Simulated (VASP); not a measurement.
# CrAuS2 (R3m) in VASP: further runs, part 2 of 2

VASP 6.6.1.

### 3 Single point, PBEsol+U, collinear spin

Input file INCAR:

```
SYSTEM = CrAuS2
  PREC = Accurate
  ENCUT = 520
  EDIFF = 1E-6
  ISMEAR = 0
  SIGMA = 0.05
  LREAL = .FALSE.
  LASPH = .TRUE.
  NELM = 150
  ALGO = Normal
  ISIF = 2
  LWAVE = .FALSE.
  LCHARG = .FALSE.
  ISPIN = 2
  MAGMOM = 3.36 -0.2 -0.2 -0.05
  LORBIT = 11
  LMAXMIX = 4
  LDAU = .TRUE.
  LDAUTYPE = 2
  LDAUL = 2 -1 -1
  LDAUU = 6 0 0
  LDAUJ = 0 0 0
  LDAUPRINT = 1
  GGA = PS
  NBANDS = 30
```

Input file KPOINTS:

```
regular mesh
0
G
  6 6 6
  0 0 0
```

Input file POSCAR:

```
CrAuS2
1.0
    1.7411498700      1.0052533500      7.1543297200
   -1.7411498700      1.0052533500      7.1543297200
    0.0000000000     -2.0105067000      7.1543297200
Cr S Au
1 2 1
Direct
    0.3332666667      0.3332666667      0.3332666667
    0.9403000000      0.9403000000      0.9403000000
    0.7253000000      0.7253000000      0.7253000000
    0.8327000000      0.8327000000      0.8327000000
```

Potentials or basis: VASP PAW PBE potentials, release 64 (Cr_pv, S, Au).

Launch:

```console
$ cat potpaw_PBE.64/Cr_pv/POTCAR potpaw_PBE.64/S/POTCAR potpaw_PBE.64/Au/POTCAR > POTCAR
$ mpirun -np 1 vasp_std > vasp.out
```

Wall time 10 min (1 thread of Intel Xeon 6975P-C (Granite Rapids), shared host); peak memory 0.59 GiB.

The run converged. Its results:

* Free energy: -21.2180 eV
* Pressure: 2.8 GPa
* Largest force: 0.802 eV/Å
* Band gap on the k mesh: 0.69 eV (least direct gap 1.78 eV)
* Net moment: 3.00 μB per cell
* Site moments: Cr +3.24; S -0.14; Au -0.02 μB
* Valence electrons inside the program's atomic spheres: Cr 10.68; S 3.74, 3.75; Au 9.65

Forces on the atoms (eV/Å):
```
Cr   0.000  0.000 -0.167
S    0.000  0.000 -0.678
S    0.000  0.000  0.802
Au   0.000  0.000  0.043
```

Stress tensor (GPa, compression positive):
```
 4.45  0.00  0.00
 0.00  4.45  0.00
 0.00  0.00 -0.50
```

Levels at points of the mesh, in eV from the valence-band top:
Spin up:
```csv
k point,band 15,band 16,band 17,band 18,band 19,band 20,band 21,band 22,band 23,band 24
"(0.00, 0.00, 0.00)",-2.58,-2.58,-2.24,-0.66,-0.66,2.47,2.57,2.57,4.96,5.11
"(0.50, 0.00, 0.00)",-2.84,-2.45,-2.14,-1.58,-0.91,1.31,1.94,2.58,3.87,5.11
"(0.50, 0.50, 0.00)",-2.71,-2.59,-2.42,-2.14,-1.00,1.43,2.44,2.52,5.11,5.12
"(0.50, 0.50, 0.50)",-3.03,-3.03,-2.94,0.00,0.00,2.11,2.11,3.33,5.11,5.79
```
Spin down:
```
           k point  band 13  band 14  band 15  band 16  band 17  band 18  band 19  band 20
(0.00, 0.00, 0.00)    -1.96    -1.96    -0.78    -0.78     1.12     3.04     3.04     4.77
(0.50, 0.00, 0.00)    -2.43    -2.16    -1.56    -0.92     1.57     2.65     3.88     3.92
(0.50, 0.50, 0.00)    -2.43    -2.16    -1.63    -1.01     1.93     2.47     4.00     4.14
(0.50, 0.50, 0.50)    -2.62    -2.62    -0.10    -0.10     3.03     3.03     3.30     3.69
```

Eigenvalues of the final occupation matrices:
```
    site  spin  trace               eigenvalues
site 1 d     1   3.62  0.42 0.42 0.92 0.93 0.93
site 1 d     2   0.45  0.02 0.03 0.03 0.18 0.18
```

Caveat: an empty level that is flat over the whole mesh marks a ghost state of the potentials, not a band; the PAW data sets were made with another functional, which shifts forces and pressure a little; spin-orbit coupling is left out, which moves the levels of the heavy elements; a cell with one magnetic atom can't hold antiferromagnetic order, which such compounds often take.

### 4 Single point, PBEsol+U, collinear spin

Input file INCAR:

```
PREC = Accurate ; ENCUT = 520
EDIFF = 1E-6 ; ISMEAR = 0
SIGMA = 0.05 ; LREAL = False
LASPH = True ; NELM = 150
ALGO = Normal ; ISIF = 2
LWAVE = False ; LCHARG = False
ISPIN = 2 ; MAGMOM = 3.36 -0.2 -0.2 -0.05
LORBIT = 11 ; LMAXMIX = 4
LDAU = True ; LDAUTYPE = 2
LDAUL = 2 -1 -1 ; LDAUU = 6 0 0
LDAUJ = 0 0 0 ; LDAUPRINT = 1
GGA = PS ; NBANDS = 30
```

Input file KPOINTS:

```
regular mesh
0
Gamma
  6 6 6
```

POSCAR is that of step 3.

Launch:

```console
$ cat potpaw_PBE.64/Cr_pv/POTCAR potpaw_PBE.64/S/POTCAR potpaw_PBE.64/Au/POTCAR > POTCAR
$ mpirun -np 1 vasp_std > vasp.out
```

Wall time 8.7 min (1 thread of Intel Xeon 6975P-C (Granite Rapids), shared host); peak memory 0.6 GiB.

Results (log left out):

```yaml
Free_energy: -21.2180 eV
Pressure: 2.8 GPa
Largest_force: 0.802 eV/Å
Band_gap_on_the_k_mesh: 0.69 eV (least direct gap 1.78 eV)
Net_moment: 3.00 μB per cell
Site_moments: Cr +3.24; S -0.14; Au -0.02 μB
Valence_electrons_inside_the_program's_atomic_spheres: Cr 10.68; S 3.74, 3.75; Au 9.65
```

Forces in eV/Å, atoms in the order of the input:
```
Cr   0.000  0.000 -0.167
S    0.000  0.000 -0.678
S    0.000  0.000  0.802
Au   0.000  0.000  0.043
```

Stress tensor (GPa, compression positive):
```
 4.45  0.00  0.00
 0.00  4.45  0.00
 0.00  0.00 -0.50
```

Levels at points of the mesh, in eV from the valence-band top:
Spin up:
| k point | band 15 | band 16 | band 17 | band 18 | band 19 | band 20 | band 21 | band 22 | band 23 | band 24 |
| --- | --- | --- | --- | --- | --- | --- | --- | --- | --- | --- |
| (0.00, 0.00, 0.00) | -2.58 | -2.58 | -2.24 | -0.66 | -0.66 | 2.47 | 2.57 | 2.57 | 4.96 | 5.11 |
| (0.50, 0.00, 0.00) | -2.84 | -2.45 | -2.14 | -1.58 | -0.91 | 1.31 | 1.94 | 2.58 | 3.87 | 5.11 |
| (0.50, 0.50, 0.00) | -2.71 | -2.59 | -2.42 | -2.14 | -1.00 | 1.43 | 2.44 | 2.52 | 5.11 | 5.12 |
| (0.50, 0.50, 0.50) | -3.03 | -3.03 | -2.94 | 0.00 | 0.00 | 2.11 | 2.11 | 3.33 | 5.11 | 5.79 |
Spin down:
```csv
k point,band 12,band 13,band 14,band 15,band 16,band 17,band 18,band 19,band 20,band 21
"(0.00, 0.00, 0.00)",-2.33,-1.96,-1.96,-0.78,-0.78,1.12,3.04,3.04,4.77,4.94
"(0.50, 0.00, 0.00)",-2.44,-2.43,-2.16,-1.56,-0.92,1.57,2.65,3.88,3.92,4.52
"(0.50, 0.50, 0.00)",-3.08,-2.43,-2.16,-1.63,-1.01,1.93,2.47,4.00,4.14,4.50
"(0.50, 0.50, 0.50)",-3.04,-2.62,-2.62,-0.10,-0.10,3.03,3.03,3.30,3.69,4.47
```

Eigenvalues of the final occupation matrices:
```csv
site,spin,trace,eigenvalues
site 1 d,1,3.62,0.42 0.42 0.92 0.93 0.93
site 1 d,2,0.45,0.02 0.03 0.03 0.18 0.18
```

Caveat: an empty level that is flat over the whole mesh marks a ghost state of the potentials, not a band; the PAW data sets were made with another functional, which shifts forces and pressure a little; spin-orbit coupling is left out, which moves the levels of the heavy elements; a cell with one magnetic atom can't hold antiferromagnetic order, which such compounds often take. A k mesh can miss the band edges.

### 5 Single point, PBEsol+U, collinear spin

Input file INCAR:

```
PREC = Accurate
ENCUT = 520
EDIFF = 1E-6
ISMEAR = 0
SIGMA = 0.05
LREAL = False
LASPH = True
NELM = 150
ALGO = Normal
ISIF = 2
LWAVE = False
LCHARG = True
ISPIN = 2
MAGMOM = 3.36 -0.2 -0.2 -0.05
LORBIT = 11
LMAXMIX = 4
LDAU = True
LDAUTYPE = 2
LDAUL = 2 -1 -1
LDAUU = 6 0 0
LDAUJ = 0 0 0
LDAUPRINT = 1
GGA = PS
LELF = True
LVHAR = True
NBANDS = 30
```

Input file KPOINTS:

```
Automatic mesh
0
Gamma
  6 6 6
```

POSCAR is that of step 4.

Launch:

```console
$ cat potpaw_PBE.64/Cr_pv/POTCAR potpaw_PBE.64/S/POTCAR potpaw_PBE.64/Au/POTCAR > POTCAR
$ mpirun -np 1 vasp_std > vasp.out
```

Run time: 7 min. Hardware: 1 thread of Intel Xeon 6975P-C (Granite Rapids), shared host; peak memory 0.6 GiB.

Results (log left out):

```yaml
Free_energy: -21.2180 eV
Pressure: 2.8 GPa
Largest_force: 0.802 eV/Å
Band_gap_on_the_k_mesh: 0.69 eV (least direct gap 1.78 eV)
Net_moment: 3.00 μB per cell
Site_moments: Cr +3.24; S -0.14; Au -0.02 μB
Valence_electrons_inside_the_program's_atomic_spheres: Cr 10.68; S 3.74, 3.75; Au 9.65
```

Forces in eV/Å, atoms in the order of the input:
```
Cr   0.000  0.000 -0.167
S    0.000  0.000 -0.678
S    0.000  0.000  0.802
Au   0.000  0.000  0.043
```

Stress tensor (GPa, compression positive):
```
 4.45  0.00  0.00
 0.00  4.45  0.00
 0.00  0.00 -0.50
```

Levels at points of the mesh, in eV from the valence-band top:
Spin up:
| k point | band 15 | band 16 | band 17 | band 18 | band 19 | band 20 | band 21 | band 22 | band 23 | band 24 |
| --- | --- | --- | --- | --- | --- | --- | --- | --- | --- | --- |
| (0.00, 0.00, 0.00) | -2.58 | -2.58 | -2.24 | -0.66 | -0.66 | 2.47 | 2.57 | 2.57 | 4.96 | 5.11 |
| (0.50, 0.00, 0.00) | -2.84 | -2.45 | -2.14 | -1.58 | -0.91 | 1.31 | 1.94 | 2.58 | 3.87 | 5.11 |
| (0.50, 0.50, 0.00) | -2.71 | -2.59 | -2.42 | -2.14 | -1.00 | 1.43 | 2.44 | 2.52 | 5.11 | 5.12 |
| (0.50, 0.50, 0.50) | -3.03 | -3.03 | -2.94 | 0.00 | 0.00 | 2.11 | 2.11 | 3.33 | 5.11 | 5.79 |
Spin down:
```
           k point  band 12  band 13  band 14  band 15  band 16  band 17  band 18  band 19  band 20  band 21
(0.00, 0.00, 0.00)    -2.33    -1.96    -1.96    -0.78    -0.78     1.12     3.04     3.04     4.77     4.94
(0.50, 0.00, 0.00)    -2.44    -2.43    -2.16    -1.56    -0.92     1.57     2.65     3.88     3.92     4.52
(0.50, 0.50, 0.00)    -3.08    -2.43    -2.16    -1.63    -1.01     1.93     2.47     4.00     4.14     4.50
(0.50, 0.50, 0.50)    -3.04    -2.62    -2.62    -0.10    -0.10     3.03     3.03     3.30     3.69     4.47
```

Eigenvalues of the final occupation matrices:
| site | spin | trace | eigenvalues |
| --- | --- | --- | --- |
| site 1 d | 1 | 3.62 | 0.42 0.42 0.92 0.93 0.93 |
| site 1 d | 2 | 0.45 | 0.02 0.03 0.03 0.18 0.18 |

Caveat: an empty level that is flat over the whole mesh marks a ghost state of the potentials, not a band; the PAW data sets were made with another functional, which shifts forces and pressure a little; spin-orbit coupling is left out, which moves the levels of the heavy elements; a cell with one magnetic atom can't hold antiferromagnetic order, which such compounds often take. A k mesh can miss the band edges.
